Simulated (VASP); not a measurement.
# ZrIr2 in VASP: notebook, part 2 of 2

VASP 6.6.1. The steps go on from the part before.

## Step 4: Single point, PBEsol

Contents of INCAR:

```
SYSTEM = ZrIr2
ALGO = Normal
EDIFF = 1E-6
ENCUT = 520
GGA = PS
ISIF = 2
ISMEAR = 1
LASPH = .True.
LCHARG = .False.
LREAL = .False.
LWAVE = .False.
NBANDS = 39
NELM = 100
PREC = Accurate
SIGMA = 0.15
```

Contents of KPOINTS:

```
k-points
0
Gamma
  5 5 5
  0 0 0
```

Contents of POSCAR:

```
ZrIr2
1.0
    0.0000000000      3.6795000000      3.6795000000
    3.6795000000      0.0000000000      3.6795000000
    3.6795000000      3.6795000000      0.0000000000
Zr Ir
2 4
Direct
    0.0000000000      0.0000000000      0.0000000000
    0.2500000000      0.2500000000      0.2500000000
    0.6250000000      0.6250000000      0.6250000000
    0.1385888028      0.6385888028      0.6114111972
    0.6250000000      0.6250000000      0.1250000000
    0.6250000000      0.1250000000      0.6250000000
```

Potentials or basis: VASP PAW PBE potentials, release 64 (Zr_sv, Ir).

Run with:

```sh
$ cat potpaw_PBE.64/Zr_sv/POTCAR potpaw_PBE.64/Ir/POTCAR > POTCAR
$ mpirun -np 1 vasp_std > vasp.out
```

OUTCAR:

```text
SYSTEM = ZrIr2
   EDIFF = 1E-6
   ENCUT = 520
   GGA = PS
   ISIF = 2
   ISMEAR = 1
   LASPH = .True.
   LREAL = .False.
   NELM = 100
   PREC = Accurate

 ion  position               nearest neighbor table
   1  0.000  0.000  0.000-   4 3.02   4 3.02   3 3.05   3 3.05   3 3.05   5 3.05   6 3.05   5 3.05
                             6 3.05   5 3.05   6 3.05   4 3.14   2 3.19   2 3.19   2 3.19   2 3.19
   2  0.250  0.250  0.250-   4 2.96   6 3.05   3 3.05   3 3.05   5 3.05   3 3.05   5 3.05   5 3.05
                             6 3.05   6 3.05   4 3.08   4 3.08   1 3.19   1 3.19   1 3.19   1 3.19
   3  0.625  0.625  0.625-   4 2.53   5 2.60   6 2.60   5 2.60   6 2.60   4 2.67   2 3.05   1 3.05
                             2 3.05   1 3.05   2 3.05   1 3.05
   4  0.139  0.639  0.611-   3 2.53   5 2.53   6 2.60   6 2.60   3 2.67   5 2.67   2 2.96   1 3.02
                             1 3.02   2 3.08   2 3.08   1 3.14
   5  0.625  0.625  0.125-   4 2.53   3 2.60   3 2.60   6 2.60   6 2.60   4 2.67   2 3.05   1 3.05
                             2 3.05   1 3.05   2 3.05   1 3.05
   6  0.625  0.125  0.625-   3 2.60   5 2.60   3 2.60   5 2.60   4 2.60   4 2.60   1 3.05   2 3.05
                             2 3.05   1 3.05   2 3.05   1 3.05

  LATTYP: Found a face centered cubic cell.
 ALAT       =     7.3590000000

  Lattice vectors:

 A1 = (   0.0000000000,   3.6795000000,   3.6795000000)
 A2 = (   3.6795000000,   0.0000000000,   3.6795000000)
 A3 = (   3.6795000000,   3.6795000000,   0.0000000000)

Analysis of symmetry for initial positions (statically):
=====================================================================
 Subroutine PRICEL returns:
 Original cell was already a primitive cell.

 Routine SETGRP: Setting up the symmetry group for a
 face centered cubic supercell.

 Subroutine GETGRP returns: Found  2 space group operations
 (whereof  2 operations were pure point group operations)
 out of a pool of 48 trial point group operations.

The static configuration has the point symmetry C_1h.

Analysis of symmetry for dynamics (positions and initial velocities):
=====================================================================
 Subroutine PRICEL returns:
 Original cell was already a primitive cell.

 Routine SETGRP: Setting up the symmetry group for a
 face centered cubic supercell.

 Subroutine GETGRP returns: Found  2 space group operations
 (whereof  2 operations were pure point group operations)
 out of a pool of 48 trial point group operations.

The dynamic configuration has the point symmetry C_1h.

 Subroutine INISYM returns: Found  2 space group operations
 (whereof  2 operations are pure point group operations),
 and found     1 'primitive' translations

----------------------------------------------------------------------------------------

                                     Primitive cell

  volume of cell :      99.6314

  direct lattice vectors                    reciprocal lattice vectors
     0.000000000  3.679500000  3.679500000    -0.135888028  0.135888028  0.135888028
     3.679500000  0.000000000  3.679500000     0.135888028 -0.135888028  0.135888028
     3.679500000  3.679500000  0.000000000     0.135888028  0.135888028 -0.135888028

  length of vectors
     5.203598803  5.203598803  5.203598803     0.235364969  0.235364969  0.235364969

  position of ions in fractional coordinates (direct lattice)
     0.000000000  0.000000000  0.000000000
     0.250000000  0.250000000  0.250000000
     0.625000000  0.625000000  0.625000000
     0.138588803  0.638588803  0.611411197
[... 41 lines left out ...]
  0.200000  0.000000  0.000000      2.000000
  0.000000  0.200000  0.000000      2.000000
  0.000000  0.000000  0.200000      4.000000
  0.400000  0.000000  0.000000      2.000000
  0.000000  0.400000  0.000000      2.000000
[... 16 lines left out ...]
  0.400000 -0.200000 -0.200000      4.000000
 -0.200000  0.200000  0.000000      2.000000
 [... further k-points ...]
   k-points           NKPTS =     39   k-points in BZ     NKDIM =     39   number of bands    NBANDS=     39
   number of dos      NEDOS =    301   number of ions     NIONS =      6
   total plane-waves  NPLWV =  64000
   dimension x,y,z NGX =    40 NGY =   40 NGZ =   40
   dimension x,y,z NGXF=    80 NGYF=   80 NGZF=   80
   ions per type =               2   4
   NGX,Y,Z   is equivalent  to a cutoff of  12.78, 12.78, 12.78 a.u.
   NGXF,Y,Z  is equivalent  to a cutoff of  25.56, 25.56, 25.56 a.u.
 SYSTEM =  ZrIr2
   PREC   = accura    normal or accurate (medium, high low for compatibility)
   ISTART =      0    job   : 0-new  1-cont  2-samecut
   ICHARG =      2    charge: 1-file 2-atom 10-const
   ISPIN  =      1    spin polarized calculation?
   LNONCOLLINEAR =      F non collinear calculations
   LSORBIT =      F    spin-orbit coupling
   LASPH  =      T    aspherical Exc in radial PAW
   ENCUT  =  520.0 eV  38.22 Ry    6.18 a.u.   9.68  9.68  9.68*2*pi/ulx,y,z
   NELM   =    100;   NELMIN=  2; NELMDL= -5     # of ELM steps
   EDIFF  = 0.1E-05   stopping-criterion for ELM
   LREAL  =      F    real-space projection
   EDIFFG = 0.1E-04   stopping-criterion for IOM
   NSW    =      0    number of steps for IOM
   IBRION =     -1    ionic relax: 0-MD 1-quasi-New 2-CG
   NFREE  =      0    steps in history (QN), initial steepest desc. (CG)
   ISIF   =      2    stress and relaxation
   ISYM   =      2    0-nonsym 1-usesym 2-fastsym
   POTIM  = 0.5000    time-step for ionic-motion
   TEBEG  =    0.0;   TEEND  =   0.0 temperature during run
   PSTRESS=    0.0 pullay stress
   NELECT =      60.0000    total number of electrons
   NUPDOWN=      -1.0000    fix difference up-down
   EMIN   =  10.00;   EMAX   =-10.00  energy-range for DOS
   EFERMI =   0.00;   METHOD = LEGACY
   ISMEAR =     1;   SIGMA  =   0.15  broadening in eV -4-tet -1-fermi 0-gaus
   EFERMI_NEDOS =   21; number of points for ismear=-14 and -15
   IALGO  =     38    algorithm
   IMIX   =      4    mixing-type and parameters
     AMIX     =   0.40;   BMIX     =  1.00
     AMIX_MAG =   1.60;   BMIX_MAG =  1.00
  volume/ion in A,a.u.               =      16.61       112.06
  Fermi-wavevector in a.u.,A,eV,Ry     =   1.382483  2.612514 26.004258  1.911259
  Thomas-Fermi vector in A             =   2.507170
   LORBIT       =      0    0 simple, 1 ext, 2 COOP (PROOUT), +10 PAW based schemes
   GGA     = PS    functional components
   LHFCALC =     F    Hartree Fock is set to
   AEXX    =    0.0000 exact exchange contribution
   IVDW    =     0    specifies the selected vdW correction
   LEPSILON=     F    determine dielectric tensor
   LRPA    =     F    only Hartree local field effects (RPA)
 non-spin polarized calculation
 Methfessel and Paxton  Order N= 1 SIGMA  =   0.15
  energy-cutoff  :      520.00
  volume of cell :       99.63
 maximum number of plane-waves:      2733
   NGX = 19   NGY = 19   NGZ = 19

 number of electron      60.0000002 magnetization

 Free energy of the ion-electron system (eV)
  ---------------------------------------------------
  ext. energy  EPLUGINS =         0.00000000
  ---------------------------------------------------
  free energy    TOTEN  =       -61.57028015 eV

  energy without entropy =      -61.57431973  energy(sigma->0) =      -61.57162668

 E-fermi :  10.0867     XC(G=0): -13.0125

 val. band max:        9.8386708839   @ k =   0.4000   0.2000   0.4000
 cond. band min:      10.0998802926   @ k =  -0.4000   0.4000   0.2000
 fundamental gap:      0.2612094088
 Fermi energy:        10.0866617696

 k-point     1 :       0.0000    0.0000    0.0000
  band No.  band energies     occupation
      1     -39.1809      2.00000
      2     -39.0788      2.00000
      3     -17.3449      2.00000
      4     -17.3441      2.00000
      5     -17.3432      2.00000
      6     -17.0545      2.00000
[... 997 lines left out ...]
     38      13.1891      0.00000
     39      13.7120      0.00000

 [... further k-points ...]
[... 5 lines left out ...]
  --------------------------------------------------------------------------------------
  -------------------------------------------------------------------------------------
  Total       -0.5012475     -0.5012475     -0.3079893      0.0898541      0.0628686     -0.0628686
  in kB       -8.0605815     -8.0605815     -4.9527882      1.4449478      1.0109931     -1.0109933
  external PRESSURE =      -7.0246504 kB  Pullay stress =       0.0000000 kB

 VOLUME and BASIS-vectors are now :
 -----------------------------------------------------------------------------
  energy-cutoff  :      520.00
  volume of cell :       99.63
      direct lattice vectors                 reciprocal lattice vectors
     0.000000000  3.679500000  3.679500000    -0.135888028  0.135888028  0.135888028
     3.679500000  0.000000000  3.679500000     0.135888028 -0.135888028  0.135888028
     3.679500000  3.679500000  0.000000000     0.135888028  0.135888028 -0.135888028

 POSITION                                       TOTAL-FORCE (eV/Angst)
 -----------------------------------------------------------------------------------
      0.00000      0.00000      0.00000         0.031974     -0.031974      0.066793
      1.83975      1.83975      1.83975         0.036619     -0.036619      0.098538
      4.59938      4.59938      4.59938        -0.031804      0.762610      0.491396
      4.59938      2.75963      2.85962         0.692951     -0.692951     -1.125947
      2.75963      2.75963      4.59938        -0.762610      0.031804      0.491396
      2.75963      4.59938      2.75963         0.032869     -0.032869     -0.022177
 -----------------------------------------------------------------------------------
    total drift:                                0.000027     -0.000027      0.000207

  FREE ENERGIE OF THE ION-ELECTRON SYSTEM (eV)
  ---------------------------------------------------
  free  energy   TOTEN  =       -61.5702801536 eV

  energy  without entropy=      -61.5743197279  energy(sigma->0) =      -61.57162668
```

stdout:

```text
POSCAR found type information on POSCAR ZrIr
 POSCAR found :  2 types and       6 ions
 scaLAPACK will be used
 -----------------------------------------------------------------------------
|                                                                             |
|                                                                             |
|     You enforced a specific xc type in the INCAR file but a different       |
|     I HOPE YOU KNOW WHAT YOU ARE DOING!                                     |
|                                                                             |
 -----------------------------------------------------------------------------

 LDA part: xc-table for (Slater+PW92), standard interpolation
 POSCAR, INCAR and KPOINTS ok, starting setup
 FFT: planning ... GRIDC
 FFT: planning ... GRID_SOFT
 FFT: planning ... GRID
 WAVECAR not read
 entering main loop
```

It took 4.7 min on 1 thread of Oxide Virtual Turin-like, shared host; peak memory 0.27 GiB.

What came out:

```
Free energy            : -61.5703 eV
Pressure               : -0.7 GPa
Largest force          : 1.493 eV/Å
Band gap on the k mesh : zero (bands 30 and 31 overlap by 1.18 eV)
```

Forces in eV/Å, atoms in the order of the input:
```
Zr   0.032 -0.032  0.067
Zr   0.037 -0.037  0.099
Ir  -0.032  0.763  0.491
Ir   0.693 -0.693 -1.126
Ir  -0.763  0.032  0.491
Ir   0.033 -0.033 -0.022
```

Stress tensor (GPa, compression positive):
```
-0.81  0.14 -0.10
 0.14 -0.81  0.10
-0.10  0.10 -0.50
```

Caveat: the PAW data sets were made with another functional, which shifts forces and pressure a little; spin-orbit coupling is left out, which moves the levels of the heavy elements.

The gap in the log of VASP goes by the Fermi energy; the results here count the filled bands.